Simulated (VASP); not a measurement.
# Li11Au4 (a cell with a defect) in VASP: single point with PBEsol

Aim: the single point of Li11Au4 (a cell with a defect) with PBEsol.

Program: VASP 6.6.1. These are calculated values, not measurements. Logs are shortened: lines on timing, memory, paths and dates and some standing lists are left out, and cuts for length are marked.

### Step 1. The cell of the first run

The cell holds a defect, 15 atoms: a = 9.520 Å, b = 9.520 Å, c = 4.760 Å, α = 129.62°, β = 129.62°, γ = 74.02°.

### Step 2. Single point, PBEsol

Contents of INCAR:

```
PREC = Accurate
ENCUT = 650
EDIFF = 1E-6
ISMEAR = 1
SIGMA = 0.1
LREAL = F
LASPH = T
NELM = 120
ALGO = Normal
ISIF = 2
LWAVE = F
LCHARG = F
GGA = PS
NBANDS = 52
GGA_COMPAT = F
```

Contents of KPOINTS:

```
Automatic mesh
0
Gamma
  2 2 4
```

Contents of POSCAR:

```
Li11Au4
1.0
   -4.0521040000      4.0521040000      7.6021440000
    4.0521040000     -4.0521040000      7.6021440000
    2.0260520000      2.0260520000     -3.8010720000
Li Au
11 4
Direct
    0.1250000000      0.3750000000      0.5000000000
    0.2500000000      0.2500000000      0.0000000000
    0.3750000000      0.6250000000      0.5000000000
    0.1250000000      0.8750000000      0.5000000000
    0.2500000000      0.7500000000      0.0000000000
    0.8750000000      0.1250000000      0.5000000000
    0.6250000000      0.3750000000      0.5000000000
    0.7500000000      0.2500000000      0.0000000000
    0.8750000000      0.6250000000      0.5000000000
    0.6250000000      0.8750000000      0.5000000000
    0.7500000000      0.7500000000      0.0000000000
    0.0000000000      0.0000000000      0.0000000000
    0.0000000000      0.5000000000      0.0000000000
    0.5000000000      0.0000000000      0.0000000000
    0.5000000000      0.5000000000      0.0000000000
```

Potentials or basis: VASP PAW PBE potentials, release 64 (Li_sv, Au).

The run is started by

```console
> cat potpaw_PBE.64/Li_sv/POTCAR potpaw_PBE.64/Au/POTCAR > POTCAR
> mpirun -np 1 vasp_std > vasp.out
```

OUTCAR:

```text
PREC = Accurate
   ENCUT = 650
   EDIFF = 1E-6
   ISMEAR = 1
   LREAL = F
   LASPH = T
   NELM = 120
   ISIF = 2
   GGA = PS

 ion  position               nearest neighbor table
   1  0.125  0.375  0.500-  13 2.78  15 2.78  12 2.78  13 2.78
   2  0.250  0.250  0.000-  15 2.87  13 2.87  14 2.87  12 2.87
   3  0.375  0.625  0.500-  14 2.78  15 2.78  13 2.78  15 2.78
   4  0.125  0.875  0.500-  12 2.78  14 2.78  12 2.78  13 2.78
   5  0.250  0.750  0.000-  14 2.87  12 2.87  15 2.87  13 2.87
   6  0.875  0.125  0.500-  12 2.78  13 2.78  12 2.78  14 2.78
   7  0.625  0.375  0.500-  13 2.78  15 2.78  14 2.78  15 2.78
   8  0.750  0.250  0.000-  13 2.87  12 2.87  15 2.87  14 2.87
   9  0.875  0.625  0.500-  12 2.78  13 2.78  13 2.78  15 2.78
  10  0.625  0.875  0.500-  12 2.78  14 2.78  14 2.78  15 2.78
  11  0.750  0.750  0.000-  12 2.87  13 2.87  14 2.87  15 2.87
  12  0.000  0.000  0.000-   1 2.78   4 2.78   6 2.78   4 2.78   6 2.78   9 2.78  10 2.78   2 2.87
                             8 2.87   5 2.87  11 2.87
  13  0.000  0.500  0.000-   1 2.78   3 2.78   4 2.78   9 2.78   1 2.78   6 2.78   7 2.78   9 2.78
                             5 2.87  11 2.87   8 2.87   2 2.87
  14  0.500  0.000  0.000-   6 2.78   7 2.78  10 2.78   3 2.78   4 2.78  10 2.78   2 2.87   8 2.87
                             5 2.87  11 2.87
  15  0.500  0.500  0.000-   3 2.78   7 2.78   9 2.78  10 2.78   1 2.78   3 2.78   7 2.78   8 2.87
                             2 2.87   5 2.87  11 2.87

  Warning from LATTYP: Got some problem with cell dimensions!
  Tried to take original basis but could not verify dimensions!
  LATTYP: Found a base centered monoclinic cell.
 ALAT       =     9.5200675969
 B/A-ratio  =     1.2038865007
 C/A-ratio  =     0.5000000000
 COS(beta)  =    -0.2753286467

  Lattice vectors:

 A1 = (  -2.0260520000,   6.0781560000,   3.8010720000)
 A2 = (   6.0781560000,  -2.0260520000,   3.8010720000)
 A3 = (   2.0260520000,   2.0260520000,  -3.8010720000)

Analysis of symmetry for initial positions (statically):
=====================================================================
 Subroutine PRICEL returns:
 Original cell was already a primitive cell.

 Routine SETGRP: Setting up the symmetry group for a
 base centered monoclinic supercell.

 Subroutine GETGRP returns: Found  2 space group operations
 (whereof  1 operations were pure point group operations)
 out of a pool of  4 trial point group operations.

The static configuration has the point symmetry C_1 .
 The point group associated with its full space group is C_2 .

Analysis of symmetry for dynamics (positions and initial velocities):
=====================================================================
 Subroutine PRICEL returns:
 Original cell was already a primitive cell.

 Routine SETGRP: Setting up the symmetry group for a
 base centered monoclinic supercell.

 Subroutine GETGRP returns: Found  2 space group operations
 (whereof  1 operations were pure point group operations)
 out of a pool of  4 trial point group operations.

The dynamic configuration has the point symmetry C_1 .
 The point group associated with its full space group is C_2 .

 Subroutine INISYM returns: Found  2 space group operations
 (whereof  1 operations are pure point group operations),
 and found     1 'primitive' translations

----------------------------------------------------------------------------------------

                                     Primitive cell

  volume of cell :     249.6475

  direct lattice vectors                    reciprocal lattice vectors
    -4.052104000  4.052104000  7.602144000     0.000000000  0.123392687  0.065770919
     4.052104000 -4.052104000  7.602144000     0.123392687  0.000000000  0.065770919
     2.026052000  2.026052000 -3.801072000     0.246785374  0.246785374  0.000000000

  length of vectors
     9.520067597  9.520067597  4.760033798     0.139826925  0.139826925  0.349007223

  position of ions in fractional coordinates (direct lattice)
     0.125000000  0.375000000  0.500000000
     0.250000000  0.250000000  0.000000000
     0.375000000  0.625000000  0.500000000
     0.125000000  0.875000000  0.500000000
     0.250000000  0.750000000  0.000000000
     0.875000000  0.125000000  0.500000000
[... 65 lines left out ...]
|                                                                             |
 -----------------------------------------------------------------------------

 Subroutine IBZKPT returns following result:
 ===========================================

 Found      9 irreducible k-points:

 Following reciprocal coordinates:
            Coordinates               Weight
  0.000000  0.000000  0.000000      1.000000
  0.500000  0.000000  0.000000      2.000000
  0.500000  0.500000  0.000000      1.000000
  0.000000  0.000000  0.250000      2.000000
  0.500000  0.000000  0.250000      4.000000
  0.500000  0.500000  0.250000      2.000000
  0.000000  0.000000  0.500000      1.000000
  0.500000  0.000000  0.500000      2.000000
  0.500000  0.500000  0.500000      1.000000
   k-points           NKPTS =      9   k-points in BZ     NKDIM =      9   number of bands    NBANDS=     52
   number of dos      NEDOS =    301   number of ions     NIONS =     15
   total plane-waves  NPLWV = 256000
   dimension x,y,z NGX =    80 NGY =   80 NGZ =   40
   dimension x,y,z NGXF=   160 NGYF=  160 NGZF=   80
   ions per type =              11   4
   NGX,Y,Z   is equivalent  to a cutoff of  13.97, 13.97, 13.97 a.u.
   NGXF,Y,Z  is equivalent  to a cutoff of  27.94, 27.94, 27.94 a.u.
 SYSTEM =  unknown system
   PREC   = accura    normal or accurate (medium, high low for compatibility)
   ISTART =      0    job   : 0-new  1-cont  2-samecut
   ICHARG =      2    charge: 1-file 2-atom 10-const
   ISPIN  =      1    spin polarized calculation?
   LNONCOLLINEAR =      F non collinear calculations
   LSORBIT =      F    spin-orbit coupling
   LASPH  =      T    aspherical Exc in radial PAW
   ENCUT  =  650.0 eV  47.77 Ry    6.91 a.u.  19.79 19.79  9.90*2*pi/ulx,y,z
   NELM   =    120;   NELMIN=  2; NELMDL= -5     # of ELM steps
   EDIFF  = 0.1E-05   stopping-criterion for ELM
   LREAL  =      F    real-space projection
   EDIFFG = 0.1E-04   stopping-criterion for IOM
   NSW    =      0    number of steps for IOM
   IBRION =     -1    ionic relax: 0-MD 1-quasi-New 2-CG
   NFREE  =      0    steps in history (QN), initial steepest desc. (CG)
   ISIF   =      2    stress and relaxation
   ISYM   =      2    0-nonsym 1-usesym 2-fastsym
   POTIM  = 0.5000    time-step for ionic-motion
   TEBEG  =    0.0;   TEEND  =   0.0 temperature during run
   PSTRESS=    0.0 pullay stress
   NELECT =      77.0000    total number of electrons
   NUPDOWN=      -1.0000    fix difference up-down
   EMIN   =  10.00;   EMAX   =-10.00  energy-range for DOS
   EFERMI =   0.00;   METHOD = LEGACY
   ISMEAR =     1;   SIGMA  =   0.10  broadening in eV -4-tet -1-fermi 0-gaus
   EFERMI_NEDOS =   21; number of points for ismear=-14 and -15
   IALGO  =     38    algorithm
   IMIX   =      4    mixing-type and parameters
     AMIX     =   0.40;   BMIX     =  1.00
     AMIX_MAG =   1.60;   BMIX_MAG =  1.00
  volume/ion in A,a.u.               =      16.64       112.31
  Fermi-wavevector in a.u.,A,eV,Ry     =   1.106104  2.090234 16.646268  1.223466
  Thomas-Fermi vector in A             =   2.242600
   LORBIT       =      0    0 simple, 1 ext, 2 COOP (PROOUT), +10 PAW based schemes
   GGA     = PS    functional components
   LHFCALC =     F    Hartree Fock is set to
   AEXX    =    0.0000 exact exchange contribution
   IVDW    =     0    specifies the selected vdW correction
   LEPSILON=     F    determine dielectric tensor
   LRPA    =     F    only Hartree local field effects (RPA)
 non-spin polarized calculation
 Methfessel and Paxton  Order N= 1 SIGMA  =   0.10
  energy-cutoff  :      650.00
  volume of cell :      249.65
 maximum number of plane-waves:      9424
 NGX is ok and might be reduce to    80
   NGX = 39   NGY = 39   NGZ = 19

 number of electron      76.9999960 magnetization

 Free energy of the ion-electron system (eV)
  ---------------------------------------------------
  ext. energy  EPLUGINS =         0.00000000
  ---------------------------------------------------
  free energy    TOTEN  =       -42.15117901 eV

  energy without entropy =      -42.14436012  energy(sigma->0) =      -42.14890604

 E-fermi :   3.4066     XC(G=0):  -9.0125

 val. band max:        3.3842291067   @ k =   0.5000   0.5000   0.5000
 cond. band min:       3.4116943178   @ k =   0.5000   0.5000   0.2500
 fundamental gap:      0.0274652111
 Fermi energy:         3.4066363595

 k-point     1 :       0.0000    0.0000    0.0000
  band No.  band energies     occupation
      1     -42.4866      2.00000
      2     -42.4143      2.00000
      3     -42.4134      2.00000
      4     -42.3837      2.00000
      5     -42.3094      2.00000
      6     -42.0924      2.00000
[... 466 lines left out ...]
     49       8.3748      0.00000
     50       9.4541      0.00000
 [bands above 50 left out]

------------------------ aborting loop because EDIFF is reached ----------------------------------------

  FORCE on cell =-STRESS in cart. coord.  units (eV):
  Direction    XX          YY          ZZ          XY          YZ          ZX
  --------------------------------------------------------------------------------------
  -------------------------------------------------------------------------------------
  Total       -4.4588930     -4.4588930     -2.9966335     -0.0292597     -0.0720234     -0.0720234
  in kB      -28.6160955    -28.6160955    -19.2316684     -0.1877814     -0.4622291     -0.4622287
  external PRESSURE =     -25.4879532 kB  Pullay stress =       0.0000000 kB

 VOLUME and BASIS-vectors are now :
 -----------------------------------------------------------------------------
  energy-cutoff  :      650.00
  volume of cell :      249.65
      direct lattice vectors                 reciprocal lattice vectors
    -4.052104000  4.052104000  7.602144000     0.000000000  0.123392687  0.065770919
     4.052104000 -4.052104000  7.602144000     0.123392687  0.000000000  0.065770919
     2.026052000  2.026052000 -3.801072000     0.246785374  0.246785374  0.000000000

 POSITION                                       TOTAL-FORCE (eV/Angst)
 -----------------------------------------------------------------------------------
      2.02605      0.00000      1.90054        -0.094124      0.094124      0.000000
      0.00000      0.00000      3.80107        -0.168552      0.168552     -0.000000
      2.02605      0.00000      5.70161        -0.005496     -0.023438      0.019343
      4.05210     -2.02605      5.70161         0.093278      0.121935     -0.020978
      2.02605     -2.02605      7.60214         0.180625      0.027212      0.069618
     -2.02605      4.05210      5.70161         0.023438      0.005496     -0.019343
      0.00000      2.02605      5.70161        -0.121935     -0.093278      0.020978
     -2.02605      2.02605      7.60214        -0.027212     -0.180625     -0.069618
      0.00000      2.02605      9.50268        -0.034468      0.034468      0.000000
      2.02605      0.00000      9.50268         0.126019     -0.126019     -0.000000
      0.00000      0.00000     11.40322         0.028095     -0.028095      0.000000
      0.00000      0.00000      0.00000         0.032733     -0.149074     -0.192000
      2.02605     -2.02605      3.80107        -0.055179      0.055179      0.000000
     -2.02605      2.02605      3.80107        -0.126295      0.126295     -0.000000
      0.00000      0.00000      7.60214         0.149074     -0.032733      0.192000
 -----------------------------------------------------------------------------------
    total drift:                               -0.000090      0.000090     -0.000000

  FREE ENERGIE OF THE ION-ELECTRON SYSTEM (eV)
  ---------------------------------------------------
  free  energy   TOTEN  =       -42.1511790073 eV

  energy  without entropy=      -42.1443601168  energy(sigma->0) =      -42.14890604
```

Wall time 3.4 min (1 thread of AMD EPYC 7R13 (Zen 3), shared host); peak memory 0.57 GiB.

Results:

* Free energy: -42.1512 eV
* Pressure: -2.5 GPa
* Largest force: 0.245 eV/Å
* Band gap on the k mesh: zero (an odd number of electrons rules out a gap without spin polarisation)

Forces in eV/Å, atoms in the order of the input:
```
Li  -0.094  0.094  0.000
Li  -0.169  0.169  0.000
Li  -0.005 -0.023  0.019
Li   0.093  0.122 -0.021
Li   0.181  0.027  0.070
Li   0.023  0.005 -0.019
Li  -0.122 -0.093  0.021
Li  -0.027 -0.181 -0.070
Li  -0.034  0.034  0.000
Li   0.126 -0.126  0.000
Li   0.028 -0.028  0.000
Au   0.033 -0.149 -0.192
Au  -0.055  0.055  0.000
Au  -0.126  0.126  0.000
Au   0.149 -0.033  0.192
```

Caveat: the k points lie up to 0.44 Å⁻¹ apart, too coarse for converged energies and pressures of a metal; the PAW data sets were made with another functional, which shifts forces and pressure a little; spin-orbit coupling is left out, which moves the levels of the heavy elements.
